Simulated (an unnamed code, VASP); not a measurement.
**LiBr in two plane-wave programs**

Wanted: the spread between two codes on one cell, functional and k mesh.

Main program and level: unnamed code; plane waves, with VASP 6.6.1 beside it; elastic constants at LDA.

## (1) Set-up

It takes space group Fm-3m (No. 225, cubic). Conventional cell: a = 5.309 Å, b = 5.309 Å, c = 5.309 Å, α = 90.00°, β = 90.00°, γ = 90.00°. Nearest to Br lie 6 Li at 2.65 Å. Nearest to Li lie 6 Br at 2.65 Å. Farther neighbours and most contacts between anions are not listed.

As a file:

```xyz
2
Lattice="0.0000 2.6544 2.6544 2.6544 0.0000 2.6544 2.6544 2.6544 0.0000" Properties=species:S:1:pos:R:3 pbc="T T T"
Br    2.6544    2.6544    2.6544
Li    0.0000    0.0000    0.0000
```

## (2) VASP: elastic constants, LDA

Elastic constants are differences of stresses under small strains, so they test the stress and the mesh.

Lines of VASP's logs that name or quote its potential files are left out.

INCAR reads:

```
SYSTEM = LiBr
PREC = Accurate
ENCUT = 1000
EDIFF = 1E-08
NELM = 100
ISMEAR = 0
SIGMA = 0.03
LREAL = .FALSE.
ALGO = Normal
GGA = CA
NBANDS = 11
LORBIT = 11
LWAVE = .FALSE.
LCHARG = .FALSE.
KPAR = 4
IBRION = 6
NFREE = 2
POTIM = 0.015
ISIF = 3
NSW = 1
```

POSCAR reads:

```
LiBr
1.0
    0.0000000000      2.6544075579      2.6544075579
    2.6544075579      0.0000000000      2.6544075579
    2.6544075579      2.6544075579      0.0000000000
Br Li
1 1
Direct
    0.5000000000      0.5000000000      0.5000000000
    0.0000000000      0.0000000000      0.0000000000
```

KPOINTS reads:

```
Automatic mesh
0
Gamma
8 8 8
0 0 0
```

Potentials, in the order of the species: Br and Li_sv (LDA family, release 64).

Run with:

```console
$ mpirun -np 4 vasp_std
```

Numbers of over 12 decimals in the logs are rounded to 6 here.

The log of the run:

```text
[banner, memory and clock lines left out]
running    4 mpi-ranks, on    1 nodes
 distrk:  each k-point on    1 cores,    4 groups
 distr:  one band on    1 cores,    1 groups

 POSCAR found type information on POSCAR BrLi
 POSCAR found :  2 types and       2 ions
 LDA part: xc-table for (Slater(with rela. corr.)+CA(PZ))
 , standard interpolation
 POSCAR, INCAR and KPOINTS ok, starting setup
 FFT: planning ... GRIDC
 FFT: planning ... GRID_SOFT
 FFT: planning ... GRID
 WAVECAR not read
 entering main loop
       N       E                     dE             d eps       ncg     rms          rms(c)
DAV:   1     0.567223878120E+02    0.56722E+02   -0.60898E+03   638   0.134E+03
DAV:   2    -0.379437713172E+01   -0.60517E+02   -0.56397E+02   835   0.178E+02
DAV:   3    -0.732849624287E+01   -0.35341E+01   -0.35239E+01   794   0.453E+01
DAV:   4    -0.740782064552E+01   -0.79324E-01   -0.79254E-01   915   0.681E+00
DAV:   5    -0.740937359276E+01   -0.15529E-02   -0.15529E-02   797   0.838E-01    0.213E+00
DAV:   6    -0.737757667938E+01    0.31797E-01   -0.41974E-02   861   0.976E-01    0.132E+00
DAV:   7    -0.737190103085E+01    0.56756E-02   -0.22818E-02   931   0.794E-01    0.407E-01
DAV:   8    -0.737182903880E+01    0.71992E-04   -0.18844E-03   784   0.286E-01    0.499E-02
DAV:   9    -0.737182429554E+01    0.47433E-05   -0.57120E-05   839   0.527E-02    0.162E-02
DAV:  10    -0.737182791742E+01   -0.36219E-05   -0.39936E-06   777   0.147E-02    0.399E-03
DAV:  11    -0.737182790705E+01    0.10372E-07   -0.78884E-07   761   0.584E-03    0.355E-03
DAV:  12    -0.737182787168E+01    0.35375E-07   -0.11364E-07   762   0.215E-03    0.349E-04
DAV:  13    -0.737182787148E+01    0.19190E-09   -0.52429E-09   457   0.522E-04
   1 F= -.73718279E+01 E0= -.73718279E+01  d E =-.567415E-17
[... from here on, the cycles between the ionic steps are left out ...]
   2 F= -.73703950E+01 E0= -.73703950E+01  d E =-.419999E-42
   3 F= -.73699718E+01 E0= -.73699718E+01  d E =-.126646E-27
   8 F= -.73712471E+01 E0= -.73712471E+01  d E =-.914821E-15
   9 F= -.73712470E+01 E0= -.73712470E+01  d E =-.930169E-15
  10 F= -.73712471E+01 E0= -.73712471E+01  d E =-.932185E-15
  11 F= -.73712471E+01 E0= -.73712471E+01  d E =-.949140E-15
  12 F= -.73712471E+01 E0= -.73712471E+01  d E =-.931223E-15
  13 F= -.73712471E+01 E0= -.73712471E+01  d E =-.961930E-15
  14 F= -.73717249E+01 E0= -.73717249E+01  d E =-.539051E-17
  15 F= -.73717249E+01 E0= -.73717249E+01  d E =-.540174E-17
  16 F= -.73717244E+01 E0= -.73717244E+01  d E =-.539501E-17
 Finite differences progress:
  Degree of freedom:   8/  8
  Displacement:        1/  2
  Total:              15/ 16
 bond charge predicted
       N       E                     dE             d eps       ncg     rms          rms(c)
DAV:   1    -0.737116866083E+01    0.55571E-03   -0.25127E+00  1340   0.119E+01    0.145E-01
DAV:   2    -0.737174934861E+01   -0.58069E-03   -0.66606E-03  1400   0.789E-01    0.788E-02
DAV:   3    -0.737172446563E+01    0.24883E-04   -0.14709E-04  1742   0.104E-01    0.113E-02
DAV:   4    -0.737172460805E+01   -0.14242E-06   -0.81622E-06  1500   0.239E-02    0.511E-03
DAV:   5    -0.737172437084E+01    0.23722E-06   -0.73750E-07  1722   0.626E-03    0.185E-03
DAV:   6    -0.737172436778E+01    0.30560E-08   -0.12400E-07  1482   0.224E-03    0.374E-04
DAV:   7    -0.737172436756E+01    0.22078E-09   -0.39810E-09   973   0.523E-04
  17 F= -.73717244E+01 E0= -.73717244E+01  d E =-.540439E-17
 Finite differences progress:
  Degree of freedom:   8/  8
  Displacement:        2/  2
  Total:              16/ 16
```

From OUTCAR (step 2):

```text
ion  position               nearest neighbor table
   1  0.500  0.500  0.500-   2 2.65   2 2.65   2 2.65   2 2.65   2 2.65   2 2.65
   2  0.000  0.000  0.000-   1 2.65   1 2.65   1 2.65   1 2.65   1 2.65   1 2.65

  LATTYP: Found a face centered cubic cell.
 ALAT       =     5.3088151158

 Subroutine GETGRP returns: Found 48 space group operations
 (whereof 48 operations were pure point group operations)

The static configuration has the point symmetry O_h .

 Found     29 irreducible k-points:

   k-points           NKPTS =     29   k-points in BZ     NKDIM =     29   number of bands    NBANDS=     11

   dimension x,y,z NGX =    40 NGY =   40 NGZ =   40
   dimension x,y,z NGXF=    80 NGYF=   80 NGZF=   80

   ENCUT  = 1000.0 eV  73.50 Ry    8.57 a.u.   9.68  9.68  9.68*2*pi/ulx,y,z

   NELECT =      10.0000    total number of electrons

 k-points in reciprocal lattice and weights: Automatic mesh
   0.00000000  0.00000000  0.00000000       0.002
   0.12500000  0.00000000  0.00000000       0.016
   0.25000000  0.00000000  0.00000000       0.016
   0.37500000  0.00000000  0.00000000       0.016
   0.50000000  0.00000000  0.00000000       0.008
   0.12500000  0.12500000  0.00000000       0.012
   0.25000000  0.12500000  0.00000000       0.047
   0.37500000  0.12500000  0.00000000       0.047
   0.50000000  0.12500000  0.00000000       0.047
[...]
-0.37500000  0.50000000  0.12500000       0.023
  -0.25000000  0.50000000  0.25000000       0.012

 average (electrostatic) potential at core
       1 -68.7249       2 -64.9561

 E-fermi :   1.2722

 k-point     1 :       0.0000    0.0000    0.0000
  band No.  band energies     occupation
      1     -42.1053      2.00000
      2     -12.7524      2.00000
      3       1.1028      2.00000
      4       1.1031      2.00000
      5       1.1031      2.00000
      6       6.2723      0.00000
      7      11.5358      0.00000
      8      11.5358      0.00000
      9      11.5373      0.00000
     10      13.4921      0.00000
    ...

 k-point     2 :       0.1250    0.0000    0.0000
  band No.  band energies     occupation
      1     -42.1050      2.00000
      2     -12.6713      2.00000
      3       0.4045      2.00000
      4       1.0510      2.00000
      5       1.0512      2.00000
      6       6.8152      0.00000
      7      10.8070      0.00000
      8      11.3892      0.00000
      9      11.3908      0.00000
     10      12.5529      0.00000
    ...

 k-point     3 :       0.2500    0.0000    0.0000
  band No.  band energies     occupation
      1     -42.1042      2.00000
      2     -12.4633      2.00000
      3      -0.8845      2.00000
      4       0.9345      2.00000
      5       0.9347      2.00000
      6       7.1008      0.00000
      7      10.1874      0.00000
      8      10.1881      0.00000
      9      11.1104      0.00000
     10      13.5611      0.00000
    ...

  Total        0.0095313      0.0072163      0.0072163      0.0000000     -0.0000000      0.0000000
  in kB        0.4082520      0.3090934      0.3090934      0.0000000     -0.0000000      0.0000000
  external PRESSURE =       0.3421463 kB  Pullay stress =       0.0000000 kB

  energy-cutoff  :     1000.00
  volume of cell :       37.41
      direct lattice vectors                 reciprocal lattice vectors
     0.000000000  2.654407558  2.654407558    -0.188365949  0.188365949  0.188365949
     2.654407558  0.000000000  2.654407558     0.188365949 -0.188365949  0.188365949
     2.654407558  2.654407558  0.000000000     0.188365949  0.188365949 -0.188365949

 POSITION                                       TOTAL-FORCE (eV/Angst)
 -----------------------------------------------------------------------------------
      2.65441      2.65441      2.65441        -0.013716      0.000000      0.000000
     -0.01500      0.00000      0.00000         0.013716      0.000000      0.000000
 -----------------------------------------------------------------------------------
    total drift:                                0.000028     -0.000000     -0.000000

  FREE ENERGIE OF THE ION-ELECTRON SYSTEM (eV)
  ---------------------------------------------------
  free  energy   TOTEN  =        -7.3717243676 eV

  energy  without entropy=       -7.3717243676  energy(sigma->0) =       -7.37172437

  SYMMETRIZED ELASTIC MODULI (kBar)
 Direction    XX          YY          ZZ          XY          YZ          ZX
 --------------------------------------------------------------------------------
 XX         625.8477    189.5193    189.5193      0.0000      0.0000     -0.0000
 YY         189.5193    625.8477    189.5193      0.0000     -0.0000      0.0000
 ZZ         189.5193    189.5193    625.8477     -0.0000      0.0000      0.0000
 XY           0.0000      0.0000     -0.0000    222.2937      0.0000      0.0000
 YZ           0.0000     -0.0000      0.0000      0.0000    222.2937      0.0000
 ZX          -0.0000      0.0000      0.0000      0.0000      0.0000    222.2937
 --------------------------------------------------------------------------------

 Eigenvectors and eigenvalues of the dynamical matrix
 ----------------------------------------------------

   1 f  =    5.891796 THz    37.019248 2PiTHz  196.529169 cm-1    24.366500 meV
             X         Y         Z           dx          dy          dz
      2.654408  2.654408  2.654408     0.000000    0.283872    0.000000
      0.000000  0.000000  0.000000     0.000000   -0.958862    0.000000

   2 f  =    5.891796 THz    37.019248 2PiTHz  196.529169 cm-1    24.366500 meV
             X         Y         Z           dx          dy          dz
      2.654408  2.654408  2.654408     0.000000    0.000000   -0.283872
      0.000000  0.000000  0.000000     0.000000    0.000000    0.958862

   3 f  =    5.891796 THz    37.019248 2PiTHz  196.529169 cm-1    24.366500 meV
             X         Y         Z           dx          dy          dz
      2.654408  2.654408  2.654408     0.283872    0.000000   -0.000000
      0.000000  0.000000  0.000000    -0.958862    0.000000   -0.000000

   4 f/i=    0.000768 THz     0.004826 2PiTHz    0.025619 cm-1     0.003176 meV
             X         Y         Z           dx          dy          dz
      2.654408  2.654408  2.654408    -0.401939    0.766381   -0.412944
      0.000000  0.000000  0.000000    -0.118994    0.226888   -0.122252

   5 f/i=    0.000768 THz     0.004826 2PiTHz    0.025619 cm-1     0.003176 meV
             X         Y         Z           dx          dy          dz
      2.654408  2.654408  2.654408     0.870550    0.352666   -0.192838
      0.000000  0.000000  0.000000     0.257727    0.104407   -0.057090

   6 f/i=    0.000768 THz     0.004826 2PiTHz    0.025619 cm-1     0.003176 meV
             X         Y         Z           dx          dy          dz
      2.654408  2.654408  2.654408     0.002248    0.455745    0.843628
      0.000000  0.000000  0.000000     0.000666    0.134924    0.249757

 ELASTIC MODULI CONTR FROM IONIC RELAXATION (kBar)
 Direction    XX          YY          ZZ          XY          YZ          ZX
 --------------------------------------------------------------------------------
 XX           0.0000      0.0000      0.0000      0.0000      0.0000      0.0000
 YY           0.0000      0.0000      0.0000      0.0000      0.0000      0.0000
 ZZ           0.0000      0.0000      0.0000      0.0000      0.0000      0.0000
 XY           0.0000      0.0000      0.0000      0.0000      0.0000      0.0000
 YZ           0.0000      0.0000      0.0000      0.0000      0.0000      0.0000
 ZX           0.0000      0.0000      0.0000      0.0000      0.0000      0.0000
 --------------------------------------------------------------------------------

 TOTAL ELASTIC MODULI (kBar)
 Direction    XX          YY          ZZ          XY          YZ          ZX
 --------------------------------------------------------------------------------
 XX         625.8477    189.5193    189.5193      0.0000      0.0000     -0.0000
 YY         189.5193    625.8477    189.5193      0.0000     -0.0000      0.0000
 ZZ         189.5193    189.5193    625.8477     -0.0000      0.0000      0.0000
 XY           0.0000      0.0000     -0.0000    222.2937      0.0000      0.0000
 YZ           0.0000     -0.0000      0.0000      0.0000    222.2937      0.0000
 ZX          -0.0000      0.0000      0.0000      0.0000      0.0000    222.2937
 --------------------------------------------------------------------------------

 total charge
# of ion       s       p       d       tot
------------------------------------------
    1        1.603   3.311   0.007   4.921
    2        2.009   0.053   0.000   2.061
--------------------------------------------------
tot          3.611   3.363   0.007   6.982

[... 3 further parts left out ...]
```

The last energy, forces, stress and levels in OUTCAR belong to the last displaced cell, not to the cell of POSCAR.

(Part 1 of 2 ends here.)

[Lines on the potential files, build, host, timing and source positions are cut from VASP's logs without a mark.]

[Logs are printed without paths, hosts, clocks, repeated set-up lines and the standing remarks that a program may print on its own settings, such as how far it seeks lower states.]

[Hosts, paths, dates, database ids (printed as entryN), source tags and the programs' standing remarks are cut or masked in the printed files.]
